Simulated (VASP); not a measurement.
# TaCuN2 (R-3m) in VASP: notebook, part 2 of 2

VASP 6.6.1. Earlier steps stand in the parts before.

## 4. Single point, PBEsol (biaxial strain in the a-b plane: -1.0 %)

INCAR

```
SYSTEM = TaCuN2
PREC     = Accurate       ! precision mode
ENCUT    = 520            ! plane-wave cutoff, eV
EDIFF    = 1E-7           ! SCF threshold, eV
ISMEAR   = 0              ! smearing method
SIGMA    = 0.02           ! smearing width, eV
LREAL    = .FALSE.        ! projectors in reciprocal space
LASPH    = .TRUE.         ! aspherical terms in the spheres
NELM     = 100            ! most SCF steps
ALGO     = Normal         ! electronic algorithm
ISIF     = 2              ! what is computed and relaxed
LWAVE    = .FALSE.        ! write WAVECAR
LCHARG   = .TRUE.         ! write CHGCAR
GGA      = PS             ! functional
LELF     = .TRUE.         ! ELF
LVHAR    = .TRUE.       
NBANDS   = 60             ! bands
```

KPOINTS

```
regular mesh
0
G
  12 12 2
  0 0 0
```

POSCAR

```
TaCuN2
1.0
    3.0903292511      0.0000000000      0.0000000000
   -1.5451646256      2.6763036375      0.0000000000
    0.0000000000      0.0000000000     17.4465839386
Ta Cu N
3 3 6
Direct
    0.6666666667      0.3333333333      0.8333333333
    0.3333333333      0.6666666667      0.1666666667
    0.0000000000      0.0000000000      0.5000000000
    0.0000000000      0.0000000000      0.0000000000
    0.6666666667      0.3333333333      0.3333333333
    0.3333333333      0.6666666667      0.6666666667
    0.3333333333      0.6666666667      0.7722347500
    0.0000000000      0.0000000000      0.8944319167
    0.0000000000      0.0000000000      0.1055680833
    0.6666666667      0.3333333333      0.2277652500
    0.6666666667      0.3333333333      0.4389014166
    0.3333333333      0.6666666667      0.5610985834
```

Potentials or basis: VASP PAW PBE potentials, release 64 (Ta_pv, Cu, N).

Run with:

```bash
$ cat potpaw_PBE.64/Ta_pv/POTCAR potpaw_PBE.64/Cu/POTCAR potpaw_PBE.64/N/POTCAR > POTCAR
$ mpirun -np 1 vasp_std > vasp.out
```

OUTCAR:

```text
SYSTEM = TaCuN2
   PREC = Accurate
   ENCUT = 520
   EDIFF = 1E-7
   ISMEAR = 0
   LREAL = .FALSE.
   LASPH = .TRUE.
   NELM = 100
   ISIF = 2
   GGA = PS

 ion  position               nearest neighbor table
   1  0.667  0.333  0.833-   7 2.08   7 2.08   7 2.08   8 2.08   8 2.08   8 2.08
   2  0.333  0.667  0.167-  10 2.08  10 2.08  10 2.08   9 2.08   9 2.08   9 2.08
   3  0.000  0.000  0.500-  11 2.08  12 2.08  11 2.08  12 2.08  11 2.08  12 2.08
   4  0.000  0.000  0.000-   8 1.84   9 1.84
   5  0.667  0.333  0.333-  10 1.84  11 1.84
   6  0.333  0.667  0.667-   7 1.84  12 1.84
[... 1750 lines left out ...]
 -----------------------------------------------------------------------------
  energy-cutoff  :      520.00
  volume of cell :      144.29
      direct lattice vectors                 reciprocal lattice vectors
     3.090329251  0.000000000  0.000000000     0.323590116  0.186824840  0.000000000
    -1.545164626  2.676303638  0.000000000     0.000000000  0.373649681  0.000000000
     0.000000000  0.000000000 17.446583939     0.000000000  0.000000000  0.057317811

 POSITION                                       TOTAL-FORCE (eV/Angst)
 -----------------------------------------------------------------------------------
      1.54516      0.89210     14.53882         0.000000     -0.000000      0.000000
     -0.00000      1.78420      2.90776         0.000000     -0.000000      0.000000
      0.00000      0.00000      8.72329         0.000000     -0.000000      0.000000
      0.00000      0.00000      0.00000        -0.000000     -0.000000      0.000000
      1.54516      0.89210      5.81553        -0.000000     -0.000000      0.000000
     -0.00000      1.78420     11.63106         0.000000     -0.000000      0.000000
     -0.00000      1.78420     13.47286        -0.000000      0.000000     -0.314844
      0.00000      0.00000     15.60478         0.000000     -0.000000      0.314844
      0.00000      0.00000      1.84180        -0.000000      0.000000     -0.314844
      1.54516      0.89210      3.97373        -0.000000     -0.000000      0.314844
      1.54516      0.89210      7.65733         0.000000      0.000000     -0.314844
     -0.00000      1.78420      9.78925         0.000000     -0.000000      0.314844
 -----------------------------------------------------------------------------------
    total drift:                                0.000000      0.000000      0.000000

  FREE ENERGIE OF THE ION-ELECTRON SYSTEM (eV)
  ---------------------------------------------------
  free  energy   TOTEN  =      -109.4052375231 eV

  energy  without entropy=     -109.4052375231  energy(sigma->0) =     -109.40523752
```

OSZICAR:

```text
N       E                     dE             d eps       ncg     rms          rms(c)
DAV:   1     0.118828669909E+04    0.11883E+04   -0.45416E+04  4608   0.205E+03
DAV:   2     0.755812856749E+02   -0.11127E+04   -0.10471E+04  4816   0.554E+02
DAV:   3    -0.115841025932E+03   -0.19142E+03   -0.17813E+03  6264   0.223E+02
DAV:   4    -0.133674000284E+03   -0.17833E+02   -0.17205E+02  7280   0.706E+01
DAV:   5    -0.134132832066E+03   -0.45883E+00   -0.44948E+00  7352   0.135E+01    0.595E+01
DAV:   6    -0.128114890831E+03    0.60179E+01   -0.26700E+02  6276   0.201E+02    0.326E+01
DAV:   7    -0.108452814300E+03    0.19662E+02   -0.10007E+02  6456   0.147E+02    0.156E+01
DAV:   8    -0.109965236605E+03   -0.15124E+01   -0.19229E+01  7256   0.232E+01    0.753E+00
DAV:   9    -0.109405076854E+03    0.56016E+00   -0.32930E+00  6720   0.300E+01    0.142E+00
DAV:  10    -0.109420159508E+03   -0.15083E-01   -0.52810E-01  6872   0.127E+01    0.107E+00
DAV:  11    -0.109409426736E+03    0.10733E-01   -0.16555E-01  6744   0.759E+00    0.515E-01
DAV:  12    -0.109405077264E+03    0.43495E-02   -0.29176E-02  6900   0.343E+00    0.101E-01
DAV:  13    -0.109405361780E+03   -0.28452E-03   -0.43846E-03  6648   0.348E-01    0.110E-01
DAV:  14    -0.109405247466E+03    0.11431E-03   -0.26496E-04  7372   0.228E-01    0.386E-02
DAV:  15    -0.109405242276E+03    0.51904E-05   -0.88380E-05  6200   0.510E-02    0.177E-02
DAV:  16    -0.109405237551E+03    0.47244E-05   -0.19920E-05  6864   0.852E-02    0.202E-03
DAV:  17    -0.109405237609E+03   -0.57842E-07   -0.46005E-06  6640   0.109E-02    0.337E-03
DAV:  18    -0.109405237523E+03    0.85953E-07   -0.63670E-07  4924   0.171E-02
   1 F= -.10940524E+03 E0= -.10940524E+03  d E =-.657992E-26
```

stdout:

```text
POSCAR found type information on POSCAR TaCuN
 POSCAR found :  3 types and      12 ions
 scaLAPACK will be used
 -----------------------------------------------------------------------------
|                                                                             |
|                                                                             |
|     You enforced a specific xc type in the INCAR file but a different       |
|     I HOPE YOU KNOW WHAT YOU ARE DOING!                                     |
|                                                                             |
 -----------------------------------------------------------------------------

 LDA part: xc-table for (Slater+PW92), standard interpolation
 POSCAR, INCAR and KPOINTS ok, starting setup
 FFT: planning ... GRIDC
 FFT: planning ... GRID_SOFT
 FFT: planning ... GRID
 WAVECAR not read
 entering main loop
```

It took 6.4 min on 1 thread of Intel Xeon Platinum 8488C (Sapphire Rapids), shared host; peak memory 0.43 GiB.

Results:

| Quantity | Value |
| --- | --- |
| Free energy | -109.4052 eV |
| Pressure | 3.8 GPa |
| Largest force | 0.315 eV/Å |
| Band gap on the k mesh | 0.36 eV |

Forces on the atoms (eV/Å):
```
Ta   0.000  0.000  0.000
Ta   0.000  0.000  0.000
Ta   0.000  0.000  0.000
Cu   0.000  0.000  0.000
Cu   0.000  0.000  0.000
Cu   0.000  0.000  0.000
N    0.000  0.000 -0.315
N    0.000  0.000  0.315
N    0.000  0.000 -0.315
N    0.000  0.000  0.315
N    0.000  0.000 -0.315
N    0.000  0.000  0.315
```

Caveat: the cell differs from its parent crystal (biaxial strain in the a-b plane: -1.0 %); the cell stands under pressure; the PAW data sets were made with another functional, which shifts forces and pressure a little; spin-orbit coupling is left out, which moves the levels of the heavy elements.

## 5. Single point, PBEsol (biaxial strain in the a-b plane: +1.0 %)

INCAR

```
PREC = Accurate ; ENCUT = 520
EDIFF = 1E-6 ; ISMEAR = 0
SIGMA = 0.02 ; LREAL = False
LASPH = True ; NELM = 100
ALGO = Normal ; ISIF = 2
LWAVE = False ; LCHARG = False
GGA = PS ; NBANDS = 60
```

KPOINTS

```
regular mesh
0
Gamma
  12 12 2
```

POSCAR: that of step 4 with these lines changed.

```diff
@@ -2,5 +2,5 @@
 1.0
-    3.0903292511      0.0000000000      0.0000000000
-   -1.5451646256      2.6763036375      0.0000000000
-    0.0000000000      0.0000000000     17.4465839386
+    3.1527601451      0.0000000000      0.0000000000
+   -1.5763800725      2.7303703777      0.0000000000
+    0.0000000000      0.0000000000     17.2384735934
 Ta Cu N
```

Run with:

```bash
$ cat potpaw_PBE.64/Ta_pv/POTCAR potpaw_PBE.64/Cu/POTCAR potpaw_PBE.64/N/POTCAR > POTCAR
$ mpirun -np 1 vasp_std > vasp.out
```

Wall time 5.9 min (1 thread of Intel Xeon Platinum 8488C (Sapphire Rapids), shared host); peak memory 0.43 GiB.

Results (log left out):

```
Free energy            : -109.4176 eV
Pressure               : -2.1 GPa
Largest force          : 0.285 eV/Å
Band gap on the k mesh : 0.38 eV
```

Forces in eV/Å, atoms in the order of the input:
```
Ta   0.000  0.000  0.000
Ta   0.000  0.000  0.000
Ta   0.000  0.000  0.000
Cu   0.000  0.000  0.000
Cu   0.000  0.000  0.000
Cu   0.000  0.000  0.000
N    0.000  0.000  0.285
N    0.000  0.000 -0.285
N    0.000  0.000  0.285
N    0.000  0.000 -0.285
N    0.000  0.000  0.285
N    0.000  0.000 -0.285
```

Stress tensor (GPa, compression positive):
```
-4.01  0.00  0.00
 0.00 -4.01  0.00
 0.00  0.00  1.84
```

Levels at points of the mesh, in eV from the valence-band top:
| k point | band 46 | band 47 | band 48 | band 49 | band 50 | band 51 |
| --- | --- | --- | --- | --- | --- | --- |
| (0.00, 0.00, 0.00) | -0.21 | -0.21 | -0.21 | 1.09 | 1.09 | 1.09 |
| (0.50, 0.00, 0.00) | -0.81 | -0.73 | -0.73 | 0.64 | 0.64 | 1.18 |
| (0.00, 0.00, 0.50) | -0.72 | 0.00 | 0.00 | 1.07 | 1.07 | 1.12 |
| (0.50, 0.00, 0.50) | -0.94 | -0.65 | -0.42 | 0.38 | 1.01 | 1.01 |

Caveat: the cell differs from its parent crystal (biaxial strain in the a-b plane: +1.0 %); the stress differs along the axes, from -4 to 2 GPa; the PAW data sets were made with another functional, which shifts forces and pressure a little; spin-orbit coupling is left out, which moves the levels of the heavy elements.

## 6. Summary

| cell | gap on the mesh (eV) | pressure (GPa) | largest force (eV/Å) |
| --- | --- | --- | --- |
| a = 3.059, b = 3.059, c = 17.551 Å, angles 90.0, 90.0, 120.0°, 12 atoms, atomic positions A | 0.28 | 6.7 | 0.32 |
| a = 3.090, b = 3.090, c = 17.434 Å, angles 90.0, 90.0, 120.0°, 12 atoms, atomic positions A | 0.30 | 3.6 | 0.02 |
| a = 3.090, b = 3.090, c = 17.447 Å, angles 90.0, 90.0, 120.0°, 12 atoms, atomic positions B | 0.36 | 3.8 | 0.31 |
| a = 3.153, b = 3.153, c = 17.238 Å, angles 90.0, 90.0, 120.0°, 12 atoms, atomic positions B | 0.38 | -2.1 | 0.29 |

Alike in all rows: task single point; level PBEsol; potentials or basis VASP PAW PBE potentials, release 64 (Ta_pv, Cu, N); no spin polarisation; k mesh 12 × 12 × 2; cutoff (eV) 520; smearing gaussian 0.02 eV.

Caveats: the PAW data sets were made with another functional, which shifts forces and pressure a little; spin-orbit coupling is left out, which moves the levels of the heavy elements; the cell stands under pressure (at least some runs); the stress differs along the axes, from 0 to 10 GPa (at least some runs); the stress differs along the axes, from -4 to 2 GPa (at least some runs).

Total energies depend on the potentials used, so only differences within one code and one set of settings carry meaning.
